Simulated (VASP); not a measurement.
# Cu2Sb (P4/nmm) in VASP: further runs, part 2 of 2

VASP 6.6.1.

### 3 Relaxation of shape and atoms at fixed volume, PBEsol (17.35 Å³/atom)

This run uses another cell than the first one, of 17.35 Å³/atom.

The input, INCAR:

```
PREC = Accurate
ENCUT = 600
EDIFF = 1E-7
ISMEAR = 0
SIGMA = 0.1
LREAL = F
LASPH = T
NELM = 100
ALGO = Fast
ISIF = 4
LWAVE = F
LCHARG = F
GGA = PS
IBRION = 2
NSW = 50
EDIFFG = -0.01
```

The input, KPOINTS:

```
Automatic mesh
0
Gamma
  10 10 6
```

The input, POSCAR:

```
Cu2Sb
1.0
    4.0987589657      0.0000000000      0.0000000000
    0.0000000000      4.0987589657      0.0000000000
    0.0000000000      0.0000000000      6.1960702151
Cu Sb
4 2
Direct
    0.0000000000      0.0000000000      0.0000000000
    0.5000000000      0.5000000000      0.0000000000
    0.5000000000      0.0000000000      0.2612296649
    0.0000000000      0.5000000000      0.7387703351
    0.5000000000      0.0000000000      0.7012073524
    0.0000000000      0.5000000000      0.2987926476
```

Potentials or basis: VASP PAW PBE potentials, release 64 (Cu, Sb).

On the command line:

```
cat potpaw_PBE.64/Cu/POTCAR potpaw_PBE.64/Sb/POTCAR > POTCAR
mpirun -np 1 vasp_std > vasp.out
```

OUTCAR:

```text
PREC = Accurate
   ENCUT = 600
   EDIFF = 1E-7
   ISMEAR = 0
   LREAL = F
   LASPH = T
   NELM = 100
   ISIF = 4
   GGA = PS
   IBRION = 2
   NSW = 50
   EDIFFG = -0.01

 ion  position               nearest neighbor table
   1  0.000  0.000  0.000-   3 2.61   4 2.61   4 2.61   3 2.61   5 2.76   6 2.76   6 2.76   5 2.76

   2  0.500  0.500  0.000-   3 2.61   4 2.61   3 2.61   4 2.61   5 2.76   5 2.76   6 2.76   6 2.76

   3  0.500  0.000  0.261-   1 2.61   2 2.61   2 2.61   1 2.61   5 2.73   6 2.91   6 2.91   6 2.91
                             6 2.91
   4  0.000  0.500  0.739-   1 2.61   2 2.61   1 2.61   2 2.61   6 2.73   5 2.91   5 2.91   5 2.91
                             5 2.91
   5  0.500  0.000  0.701-   3 2.73   2 2.76   1 2.76   2 2.76   1 2.76   4 2.91   4 2.91   4 2.91
                             4 2.91
   6  0.000  0.500  0.299-   4 2.73   2 2.76   1 2.76   1 2.76   2 2.76   3 2.91   3 2.91   3 2.91
                             3 2.91

  LATTYP: Found a simple tetragonal cell.
 ALAT       =     4.0987589657
 C/A-ratio  =     1.5116942145

  Lattice vectors:

 A1 = (   4.0987589657,   0.0000000000,   0.0000000000)
 A2 = (   0.0000000000,   4.0987589657,   0.0000000000)
 A3 = (   0.0000000000,   0.0000000000,   6.1960702151)

Analysis of symmetry for initial positions (statically):
=====================================================================
 Subroutine PRICEL returns:
 Original cell was already a primitive cell.

 Routine SETGRP: Setting up the symmetry group for a
 simple tetragonal supercell.

 Subroutine GETGRP returns: Found 16 space group operations
 (whereof  8 operations were pure point group operations)
 out of a pool of 16 trial point group operations.

The static configuration has the point symmetry D_2d.
 The point group associated with its full space group is D_4h.

Analysis of symmetry for dynamics (positions and initial velocities):
=====================================================================
 Subroutine PRICEL returns:
 Original cell was already a primitive cell.

 Routine SETGRP: Setting up the symmetry group for a
 simple tetragonal supercell.

 Subroutine GETGRP returns: Found 16 space group operations
 (whereof  8 operations were pure point group operations)
 out of a pool of 16 trial point group operations.

The dynamic configuration has the point symmetry D_2d.
 The point group associated with its full space group is D_4h.

 Subroutine INISYM returns: Found 16 space group operations
 (whereof  8 operations are pure point group operations),
 and found     1 'primitive' translations

----------------------------------------------------------------------------------------

                                     Primitive cell

  volume of cell :     104.0929

  direct lattice vectors                    reciprocal lattice vectors
     4.098758966  0.000000000  0.000000000     0.243976289  0.000000000  0.000000000
     0.000000000  4.098758966  0.000000000     0.000000000  0.243976289  0.000000000
     0.000000000  0.000000000  6.196070215     0.000000000  0.000000000  0.161392619

  length of vectors
     4.098758966  4.098758966  6.196070215     0.243976289  0.243976289  0.161392619

[... 69 lines left out ...]
 [... further k-points ...]
   k-points           NKPTS =     84   k-points in BZ     NKDIM =     84   number of bands    NBANDS=     32
   number of dos      NEDOS =    301   number of ions     NIONS =      6
   total plane-waves  NPLWV =  64800
   dimension x,y,z NGX =    36 NGY =   36 NGZ =   50
   dimension x,y,z NGXF=    72 NGYF=   72 NGZF=  100
   ions per type =               4   2
   NGX,Y,Z   is equivalent  to a cutoff of  14.60, 14.60, 13.42 a.u.
   NGXF,Y,Z  is equivalent  to a cutoff of  29.20, 29.20, 26.83 a.u.
 SYSTEM =  unknown system
   PREC   = accura    normal or accurate (medium, high low for compatibility)
   ISTART =      0    job   : 0-new  1-cont  2-samecut
   ICHARG =      2    charge: 1-file 2-atom 10-const
   ISPIN  =      1    spin polarized calculation?
   LNONCOLLINEAR =      F non collinear calculations
   LSORBIT =      F    spin-orbit coupling
   LASPH  =      T    aspherical Exc in radial PAW
   ENCUT  =  600.0 eV  44.10 Ry    6.64 a.u.   8.19  8.19 12.38*2*pi/ulx,y,z
   NELM   =    100;   NELMIN=  2; NELMDL= -5     # of ELM steps
   EDIFF  = 0.1E-06   stopping-criterion for ELM
   LREAL  =      F    real-space projection
   EDIFFG = -.1E-01   stopping-criterion for IOM
   NSW    =     50    number of steps for IOM
   IBRION =      2    ionic relax: 0-MD 1-quasi-New 2-CG
   NFREE  =      1    steps in history (QN), initial steepest desc. (CG)
   ISIF   =      4    stress and relaxation
   ISYM   =      2    0-nonsym 1-usesym 2-fastsym
   POTIM  = 0.5000    time-step for ionic-motion
   TEBEG  =    0.0;   TEEND  =   0.0 temperature during run
   PSTRESS=    0.0 pullay stress
   NELECT =      54.0000    total number of electrons
   NUPDOWN=      -1.0000    fix difference up-down
   EMIN   =  10.00;   EMAX   =-10.00  energy-range for DOS
   EFERMI =   0.00;   METHOD = LEGACY
   ISMEAR =     0;   SIGMA  =   0.10  broadening in eV -4-tet -1-fermi 0-gaus
   EFERMI_NEDOS =   21; number of points for ismear=-14 and -15
   IALGO  =     68    algorithm
   IMIX   =      4    mixing-type and parameters
     AMIX     =   0.40;   BMIX     =  1.00
     AMIX_MAG =   1.60;   BMIX_MAG =  1.00
  volume/ion in A,a.u.               =      17.35       117.08
  Fermi-wavevector in a.u.,A,eV,Ry     =   1.315424  2.485791 23.542705  1.730340
  Thomas-Fermi vector in A             =   2.445607
   LORBIT       =      0    0 simple, 1 ext, 2 COOP (PROOUT), +10 PAW based schemes
   GGA     = PS    functional components
   LHFCALC =     F    Hartree Fock is set to
   AEXX    =    0.0000 exact exchange contribution
   IVDW    =     0    specifies the selected vdW correction
   LEPSILON=     F    determine dielectric tensor
   LRPA    =     F    only Hartree local field effects (RPA)
 conjugate gradient relaxation of ions
 non-spin polarized calculation
 RMM-DIIS sequential band-by-band and
 Gauss-broadening in eV      SIGMA  =   0.10
  energy-cutoff  :      600.00
  volume of cell :      104.09
 maximum number of plane-waves:      3506
 NGX is ok and might be reduce to    36
   NGX = 17   NGY = 17   NGZ = 25

--------------------------------------- Ionic step        1  -------------------------------------------

 number of electron      54.0000014 magnetization

 Free energy of the ion-electron system (eV)
  ---------------------------------------------------
  ext. energy  EPLUGINS =         0.00000000
  ---------------------------------------------------
  free energy    TOTEN  =       -26.12701429 eV

  energy without entropy =      -26.11766718  energy(sigma->0) =      -26.12234074

------------------------ aborting loop because EDIFF is reached ----------------------------------------

  FORCE on cell =-STRESS in cart. coord.  units (eV):
  Direction    XX          YY          ZZ          XY          YZ          ZX
  --------------------------------------------------------------------------------------
  -------------------------------------------------------------------------------------
  Total       -5.1983504     -5.1983504     -5.2685990      0.0000000      0.0000000      0.0000000
  in kB      -80.0119841    -80.0119841    -81.0932379      0.0000000      0.0000000      0.0000000
  external PRESSURE =     -80.3724021 kB  Pullay stress =       0.0000000 kB
[... 147 lines left out ...]
--------------------------------------- Ionic step        5  -------------------------------------------

 number of electron      54.0000019 magnetization

 Free energy of the ion-electron system (eV)
  ---------------------------------------------------
  ext. energy  EPLUGINS =         0.00000000
  ---------------------------------------------------
  free energy    TOTEN  =       -26.12965773 eV

  energy without entropy =      -26.12016970  energy(sigma->0) =      -26.12491372

 E-fermi :   7.6300     XC(G=0): -11.3558

 val. band max:        7.6236907986   @ k =   0.3000   0.1000   0.1667
 cond. band min:       7.6619299077   @ k =   0.1000   0.0000   0.5000
 fundamental gap:      0.0382391091
 Fermi energy:         7.6300189092

 k-point     1 :       0.0000    0.0000    0.0000
  band No.  band energies     occupation
      1      -4.1278      2.00000
      2      -1.9579      2.00000
      3       1.4730      2.00000
      4       3.2544      2.00000
      5       3.5092      2.00000
      6       3.5092      2.00000
[... 829 lines left out ...]
     31      11.7262      0.00000
     32      12.2731      0.00000

 [... further k-points ...]

------------------------ aborting loop because EDIFF is reached ----------------------------------------

  FORCE on cell =-STRESS in cart. coord.  units (eV):
  Direction    XX          YY          ZZ          XY          YZ          ZX
  --------------------------------------------------------------------------------------
  -------------------------------------------------------------------------------------
  Total       -5.0746354     -5.0746354     -5.0399351      0.0000000      0.0000000      0.0000000
  in kB      -78.1077877    -78.1077877    -77.5736880      0.0000000      0.0000000      0.0000000
  external PRESSURE =     -77.9297545 kB  Pullay stress =       0.0000000 kB
[... 21 lines left out ...]
  FREE ENERGIE OF THE ION-ELECTRON SYSTEM (eV)
  ---------------------------------------------------
  free  energy   TOTEN  =       -26.1296577265 eV

  energy  without entropy=      -26.1201697041  energy(sigma->0) =      -26.12491372

 reached required accuracy - stopping structural energy minimisation
```

OSZICAR:

```text
N       E                     dE             d eps       ncg     rms          rms(c)
DAV:   1     0.430151815192E+03    0.43015E+03   -0.25164E+04  5384   0.250E+03
DAV:   2     0.781916855469E+01   -0.42233E+03   -0.41512E+03  5376   0.439E+02
DAV:   3    -0.290451665402E+02   -0.36864E+02   -0.35600E+02  6888   0.179E+02
[... 68 lines left out ...]
RMM:   5    -0.261296545563E+02   -0.25546E-04   -0.36190E-04  6393   0.135E-01    0.113E-02
RMM:   6    -0.261296563805E+02   -0.18243E-05   -0.42020E-05  5972   0.682E-02    0.745E-03
RMM:   7    -0.261296579951E+02   -0.16146E-05   -0.22905E-05  6387   0.359E-02    0.519E-03
RMM:   8    -0.261296581472E+02   -0.15204E-06   -0.48506E-06  5464   0.219E-02    0.474E-03
RMM:   9    -0.261296577175E+02    0.42968E-06   -0.13680E-06  5433   0.144E-02    0.146E-03
RMM:  10    -0.261296577265E+02   -0.89531E-08   -0.45293E-07  3879   0.542E-03
   5 F= -.26129658E+02 E0= -.26124914E+02  d E =-.191836E-03
```

It took 60 min on 1 thread of Intel Xeon 8259CL, shared host; peak memory 0.43 GiB.

What came out:

| Property | Result |
| --- | --- |
| Free energy | -26.1297 eV |
| Energy gained by relaxing | 0.4 meV/atom |
| Ionic steps | 5 |
| Pressure after relaxing | -7.8 GPa |
| Largest force after relaxing | 0.008 eV/Å |
| Band gap on the k mesh | zero (bands 27 and 28 overlap by 3.48 eV) |

Forces in eV/Å, atoms in the order of the input:
```
Cu   0.000  0.000  0.000
Cu   0.000  0.000  0.000
Cu   0.000  0.000 -0.008
Cu   0.000  0.000  0.008
Sb   0.000  0.000 -0.001
Sb   0.000  0.000  0.001
```

The path:
```tsv
step	energy change (eV)	largest force (eV/Å)	pressure (GPa)	volume (Å³)
1	0.0000	0.1198	-8.04	104.09
2	-0.0015	0.0706	-7.95	104.09
3	-0.0025	0.0165	-7.81	104.09
4	-0.0026	0.0144	-7.81	104.09
5	-0.0026	0.0082	-7.79	104.09
```

Final structure:
```xyz
6
Lattice="4.1054 0.0000 0.0000 0.0000 4.1054 0.0000 0.0000 0.0000 6.1759" Properties=species:S:1:pos:R:3 pbc="T T T"
Cu    0.0000    0.0000    0.0000
Cu    2.0527    2.0527    6.1759
Cu    2.0527    0.0000    1.6013
Cu    0.0000    2.0527    4.5746
Sb    2.0527    0.0000    4.3448
Sb    0.0000    2.0527    1.8311
```

Caveat: the PAW data sets were made with another functional, which shifts forces and pressure a little; spin-orbit coupling is left out, which moves the levels of the heavy elements.

The gap in the log of VASP goes by the Fermi energy; the results here count the filled bands.